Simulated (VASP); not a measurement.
# Ba2CuHgO4 (P4/mmm) in VASP: further runs

Runs on Ba2CuHgO4. Level: PBEsol. Tasks: single point.

All numbers are computed with VASP 6.6.1; they aren't measurements. Logs are shortened: lines on timing, memory, paths and dates and some standing lists are left out, and cuts for length are marked.

**1. The cell of the first run**

Symmetry: P4/mmm, No. 123, tetragonal system. Conventional cell: a = 3.737 Å, b = 3.737 Å, c = 8.938 Å, α = 90.00°, β = 90.00°, γ = 90.00°. Within 3.5 Å of Ba (site symmetry 4mm) lie 8 O at 2.63 to 2.72 Å and 4 Cu at 3.23 Å. Within 2.6 Å of Cu (site symmetry 4/mmm) lie 6 O at 1.87 to 2.51 Å. Within 2.6 Å of Hg (site symmetry 4/mmm) lie 2 O at 1.95 Å. Within 2.6 Å of O (site symmetry 4mm) lie 1 Hg at 1.95 Å and 1 Cu at 2.51 Å. O (site symmetry mmm) has 2 Cu at 1.87 Å within 2.5 Å.

**2. Single point, PBEsol (15.60 Å³/atom)**

The input, INCAR:

```
  ALGO = Normal
  EDIFF = 1E-6
  ENCUT = 600
  GGA = PS
  GGA_COMPAT = False
  ISIF = 2
  ISMEAR = 0
  LASPH = True
  LCHARG = False
  LREAL = False
  LWAVE = False
  NBANDS = 44
  NELM = 120
  PREC = Accurate
  SIGMA = 0.1
```

The input, KPOINTS:

```
k-points
0
Gamma
  10 10 4
```

The input, POSCAR:

```
Ba2CuHgO4
1.0
    3.7365161639      0.0000000000      0.0000000000
    0.0000000000      3.7365161639      0.0000000000
    0.0000000000      0.0000000000      8.9379048462
Ba Cu Hg O
2 1 1 4
Direct
    0.5000000000      0.5000000000      0.7071906970
    0.5000000000      0.5000000000      0.2928093030
    0.0000000000      0.0000000000      0.5000000000
    0.0000000000      0.0000000000      0.0000000000
    0.0000000000      0.0000000000      0.7813640633
    0.0000000000      0.0000000000      0.2186359367
    0.0000000000      0.5000000000      0.5000000000
    0.5000000000      0.0000000000      0.5000000000
```

Potentials or basis: VASP PAW PBE potentials, release 64 (Ba_sv, Cu, Hg, O).

Run with:

```console
$ cat potpaw_PBE.64/Ba_sv/POTCAR potpaw_PBE.64/Cu/POTCAR potpaw_PBE.64/Hg/POTCAR potpaw_PBE.64/O/POTCAR > POTCAR
$ mpirun -np 1 vasp_std > vasp.out
```

OUTCAR:

```text
EDIFF = 1E-6
   ENCUT = 600
   GGA = PS
   ISIF = 2
   ISMEAR = 0
   LASPH = True
   LREAL = False
   NELM = 120
   PREC = Accurate

 ion  position               nearest neighbor table
   1  0.500  0.500  0.707-   7 2.63   8 2.63   8 2.63   7 2.63   5 2.72   5 2.72   5 2.72   5 2.72
                             3 3.23   3 3.23   3 3.23   3 3.23   2 3.70   4 3.72   4 3.72   4 3.72
   2  0.500  0.500  0.293-   7 2.63   8 2.63   8 2.63   7 2.63   6 2.72   6 2.72   6 2.72   6 2.72
                             3 3.23   3 3.23   3 3.23   3 3.23   1 3.70   4 3.72   4 3.72   4 3.72
   3  0.000  0.000  0.500-   7 1.87   8 1.87   7 1.87   8 1.87   1 3.23   2 3.23   1 3.23   1 3.23
                             2 3.23   2 3.23   1 3.23   2 3.23
   4  0.000  0.000  0.000-   5 1.95   6 1.95   1 3.72   2 3.72   1 3.72   2 3.72   1 3.72   2 3.72
                             1 3.72   2 3.72
   5  0.000  0.000  0.781-   4 1.95   1 2.72   1 2.72   1 2.72   1 2.72
   6  0.000  0.000  0.219-   4 1.95   2 2.72   2 2.72   2 2.72   2 2.72
   7  0.000  0.500  0.500-   3 1.87   3 1.87   1 2.63   2 2.63   1 2.63   2 2.63
   8  0.500  0.000  0.500-   3 1.87   3 1.87   1 2.63   1 2.63   2 2.63   2 2.63

  LATTYP: Found a simple tetragonal cell.
 ALAT       =     3.7365161639
 C/A-ratio  =     2.3920423341

  Lattice vectors:

 A1 = (   3.7365161639,   0.0000000000,   0.0000000000)
 A2 = (   0.0000000000,   3.7365161639,   0.0000000000)
 A3 = (   0.0000000000,   0.0000000000,   8.9379048462)

Analysis of symmetry for initial positions (statically):
=====================================================================
 Subroutine PRICEL returns:
 Original cell was already a primitive cell.

 Routine SETGRP: Setting up the symmetry group for a
 simple tetragonal supercell.

 Subroutine GETGRP returns: Found 16 space group operations
 (whereof 16 operations were pure point group operations)
 out of a pool of 16 trial point group operations.

The static configuration has the point symmetry D_4h.

Analysis of symmetry for dynamics (positions and initial velocities):
=====================================================================
 Subroutine PRICEL returns:
 Original cell was already a primitive cell.

 Routine SETGRP: Setting up the symmetry group for a
 simple tetragonal supercell.

 Subroutine GETGRP returns: Found 16 space group operations
 (whereof 16 operations were pure point group operations)
 out of a pool of 16 trial point group operations.

The dynamic configuration has the point symmetry D_4h.

 Subroutine INISYM returns: Found 16 space group operations
 (whereof 16 operations are pure point group operations),
 and found     1 'primitive' translations

----------------------------------------------------------------------------------------

                                     Primitive cell

  volume of cell :     124.7870

  direct lattice vectors                    reciprocal lattice vectors
     3.736516164  0.000000000  0.000000000     0.267628977  0.000000000  0.000000000
     0.000000000  3.736516164  0.000000000     0.000000000  0.267628977  0.000000000
     0.000000000  0.000000000  8.937904846     0.000000000  0.000000000  0.111883044

  length of vectors
     3.736516164  3.736516164  8.937904846     0.267628977  0.267628977  0.111883044

  position of ions in fractional coordinates (direct lattice)
     0.500000000  0.500000000  0.707190697
     0.500000000  0.500000000  0.292809303
     0.000000000  0.000000000  0.500000000
     0.000000000  0.000000000  0.000000000
     0.000000000  0.000000000  0.781364063
     0.000000000  0.000000000  0.218635937
     0.000000000  0.500000000  0.500000000
     0.500000000  0.000000000  0.500000000

  ion indices of the primitive-cell ions
   primitive index   ion index
                 1           1
                 2           2
                 3           3
                 4           4
                 5           5
                 6           6
                 7           7
                 8           8

----------------------------------------------------------------------------------------

 KPOINTS: k-points

Automatic generation of k-mesh.
 Grid dimensions read from file:
 generate k-points for:   10   10    4

 Generating k-lattice:

  Cartesian coordinates                     Fractional coordinates (reciprocal lattice)
     0.026762898  0.000000000  0.000000000     0.100000000  0.000000000  0.000000000
     0.000000000  0.026762898  0.000000000     0.000000000  0.100000000  0.000000000
     0.000000000  0.000000000  0.027970761     0.000000000  0.000000000  0.250000000

  Length of vectors
     0.026762898  0.026762898  0.027970761

  Shift w.r.t. Gamma in fractional coordinates (k-lattice)
     0.000000000  0.000000000  0.000000000

 Subroutine IBZKPT returns following result:
 ===========================================

 Found     63 irreducible k-points:

 Following reciprocal coordinates:
            Coordinates               Weight
  0.000000  0.000000  0.000000      1.000000
  0.100000  0.000000  0.000000      4.000000
  0.200000  0.000000  0.000000      4.000000
  0.300000  0.000000  0.000000      4.000000
  0.400000  0.000000  0.000000      4.000000
  0.500000  0.000000  0.000000      2.000000
[... 16 lines left out ...]
  0.100000  0.000000  0.250000      8.000000
  0.200000  0.000000  0.250000      8.000000
 [... further k-points ...]
   k-points           NKPTS =     63   k-points in BZ     NKDIM =     63   number of bands    NBANDS=     44
   number of dos      NEDOS =    301   number of ions     NIONS =      8
   total plane-waves  NPLWV =  64800
   dimension x,y,z NGX =    30 NGY =   30 NGZ =   72
   dimension x,y,z NGXF=    60 NGYF=   60 NGZF=  144
   ions per type =               2   1   1   4
   NGX,Y,Z   is equivalent  to a cutoff of  13.35, 13.35, 13.39 a.u.
   NGXF,Y,Z  is equivalent  to a cutoff of  26.70, 26.70, 26.78 a.u.
 SYSTEM =  unknown system
   PREC   = accura    normal or accurate (medium, high low for compatibility)
   ISTART =      0    job   : 0-new  1-cont  2-samecut
   ICHARG =      2    charge: 1-file 2-atom 10-const
   ISPIN  =      1    spin polarized calculation?
   LNONCOLLINEAR =      F non collinear calculations
   LSORBIT =      F    spin-orbit coupling
   LASPH  =      T    aspherical Exc in radial PAW
   ENCUT  =  600.0 eV  44.10 Ry    6.64 a.u.   7.46  7.46 17.85*2*pi/ulx,y,z
   NELM   =    120;   NELMIN=  2; NELMDL= -5     # of ELM steps
   EDIFF  = 0.1E-05   stopping-criterion for ELM
   LREAL  =      F    real-space projection
   EDIFFG = 0.1E-04   stopping-criterion for IOM
   NSW    =      0    number of steps for IOM
   IBRION =     -1    ionic relax: 0-MD 1-quasi-New 2-CG
   NFREE  =      0    steps in history (QN), initial steepest desc. (CG)
   ISIF   =      2    stress and relaxation
   ISYM   =      2    0-nonsym 1-usesym 2-fastsym
   POTIM  = 0.5000    time-step for ionic-motion
   TEBEG  =    0.0;   TEEND  =   0.0 temperature during run
   PSTRESS=    0.0 pullay stress
   NELECT =      67.0000    total number of electrons
   NUPDOWN=      -1.0000    fix difference up-down
   EMIN   =  10.00;   EMAX   =-10.00  energy-range for DOS
   EFERMI =   0.00;   METHOD = LEGACY
   ISMEAR =     0;   SIGMA  =   0.10  broadening in eV -4-tet -1-fermi 0-gaus
   EFERMI_NEDOS =   21; number of points for ismear=-14 and -15
   IALGO  =     38    algorithm
   IMIX   =      4    mixing-type and parameters
     AMIX     =   0.40;   BMIX     =  1.00
     AMIX_MAG =   1.60;   BMIX_MAG =  1.00
  volume/ion in A,a.u.               =      15.60       105.26
  Fermi-wavevector in a.u.,A,eV,Ry     =   1.330587  2.514445 24.088595  1.770462
  Thomas-Fermi vector in A             =   2.459663
   LORBIT       =      0    0 simple, 1 ext, 2 COOP (PROOUT), +10 PAW based schemes
   GGA     = PS    functional components
   LHFCALC =     F    Hartree Fock is set to
   AEXX    =    0.0000 exact exchange contribution
   IVDW    =     0    specifies the selected vdW correction
   LEPSILON=     F    determine dielectric tensor
   LRPA    =     F    only Hartree local field effects (RPA)
 non-spin polarized calculation
 Gauss-broadening in eV      SIGMA  =   0.10
  energy-cutoff  :      600.00
  volume of cell :      124.79
 maximum number of plane-waves:      4219
 NGX is ok and might be reduce to    30
   NGX = 15   NGY = 15   NGZ = 35

 number of electron      67.0000009 magnetization

 Free energy of the ion-electron system (eV)
  ---------------------------------------------------
  ext. energy  EPLUGINS =         0.00000000
  ---------------------------------------------------
  free energy    TOTEN  =       -42.48680383 eV

  energy without entropy =      -42.47920858  energy(sigma->0) =      -42.48300621

 E-fermi :   3.9253     XC(G=0): -10.9000

 val. band max:        3.9237252307   @ k =   0.5000   0.1000   0.2500
 cond. band min:       3.9665589492   @ k =   0.5000   0.1000   0.2500
 fundamental gap:      0.0428337185
 Fermi energy:         3.9253150432

 k-point     1 :       0.0000    0.0000    0.0000
  band No.  band energies     occupation
      1     -22.4292      2.00000
      2     -22.2780      2.00000
      3     -14.9331      2.00000
      4     -14.6611      2.00000
      5     -14.0270      2.00000
      6     -13.3051      2.00000
[... 36 lines left out ...]
     43      10.5599      0.00000
     44      11.0295      0.00000

 k-point     2 :       0.1000    0.0000    0.0000
  band No.  band energies     occupation
      1     -22.4093      2.00000
      2     -22.2617      2.00000
      3     -14.8894      2.00000
      4     -14.6929      2.00000
      5     -14.0553      2.00000
      6     -13.3414      2.00000
[... 1026 lines left out ...]
 k-point    24 :       0.2000    0.0000    0.2500
  band No.  band energies     occupation
      1     -22.3547      2.00000
      2     -22.2204      2.00000
      3     -14.8074      2.00000
      4     -14.7316      2.00000
      5     -14.1444      2.00000
      6     -13.4356      2.00000
[... 36 lines left out ...]
     43      10.9603      0.00000
     44      11.1038      0.00000

 [... further k-points ...]

------------------------ aborting loop because EDIFF is reached ----------------------------------------

  FORCE on cell =-STRESS in cart. coord.  units (eV):
  Direction    XX          YY          ZZ          XY          YZ          ZX
  --------------------------------------------------------------------------------------
  -------------------------------------------------------------------------------------
  Total        9.9715735      9.9715735     11.1546244      0.0000000     -0.0000000     -0.0000000
  in kB      128.0279588    128.0279588    143.2174964      0.0000000     -0.0000000     -0.0000000
  external PRESSURE =     133.0911380 kB  Pullay stress =       0.0000000 kB

 VOLUME and BASIS-vectors are now :
 -----------------------------------------------------------------------------
  energy-cutoff  :      600.00
  volume of cell :      124.79
      direct lattice vectors                 reciprocal lattice vectors
     3.736516164  0.000000000  0.000000000     0.267628977  0.000000000  0.000000000
     0.000000000  3.736516164  0.000000000     0.000000000  0.267628977  0.000000000
     0.000000000  0.000000000  8.937904846     0.000000000  0.000000000  0.111883044

 POSITION                                       TOTAL-FORCE (eV/Angst)
 -----------------------------------------------------------------------------------
      1.86826      1.86826      6.32080         0.000000      0.000000      0.242980
      1.86826      1.86826      2.61710        -0.000000      0.000000     -0.242980
      0.00000      0.00000      4.46895        -0.000000     -0.000000     -0.000000
      0.00000      0.00000      0.00000        -0.000000     -0.000000     -0.000000
      0.00000      0.00000      6.98376        -0.000000     -0.000000     -0.356338
      0.00000      0.00000      1.95415        -0.000000     -0.000000      0.356338
      0.00000      1.86826      4.46895        -0.000000     -0.000000     -0.000000
      1.86826      0.00000      4.46895        -0.000000     -0.000000     -0.000000
 -----------------------------------------------------------------------------------
    total drift:                               -0.000000     -0.000000      0.000000

  FREE ENERGIE OF THE ION-ELECTRON SYSTEM (eV)
  ---------------------------------------------------
  free  energy   TOTEN  =       -42.4868038336 eV

  energy  without entropy=      -42.4792085770  energy(sigma->0) =      -42.48300621
```

It took 8.6 min on 1 thread of AMD EPYC 7R43 (Zen 3), shared host; peak memory 0.51 GiB.

What came out:

| Property | Result |
| --- | --- |
| Free energy | -42.4868 eV |
| Pressure | 13.3 GPa |
| Largest force | 0.356 eV/Å |
| Band gap on the k mesh | zero (an odd number of electrons rules out a gap without spin polarisation) |

Forces in eV/Å, atoms in the order of the input:
```
Ba   0.000  0.000  0.243
Ba   0.000  0.000 -0.243
Cu   0.000  0.000  0.000
Hg   0.000  0.000  0.000
O    0.000  0.000 -0.356
O    0.000  0.000  0.356
O    0.000  0.000  0.000
O    0.000  0.000  0.000
```

Stress tensor (GPa, compression positive):
```
12.80  0.00  0.00
 0.00 12.80  0.00
 0.00  0.00 14.32
```

Caveat: the cell stands under pressure; the PAW data sets were made with another functional, which shifts forces and pressure a little; spin-orbit coupling is left out, which moves the levels of the heavy elements; an odd number of electrons without spin polarisation forces a metal; a magnetic or distorted state may lie lower; semilocal functionals often make such compounds metallic where correlation or magnetic order opens a gap, which also shifts bond lengths. With open d or f shells a metallic result of PBEsol can be an artefact of self-interaction; +U or a hybrid may open a gap.

[end of part 1 of 2]

The gap in the log of VASP goes by the Fermi energy; the results here count the filled bands.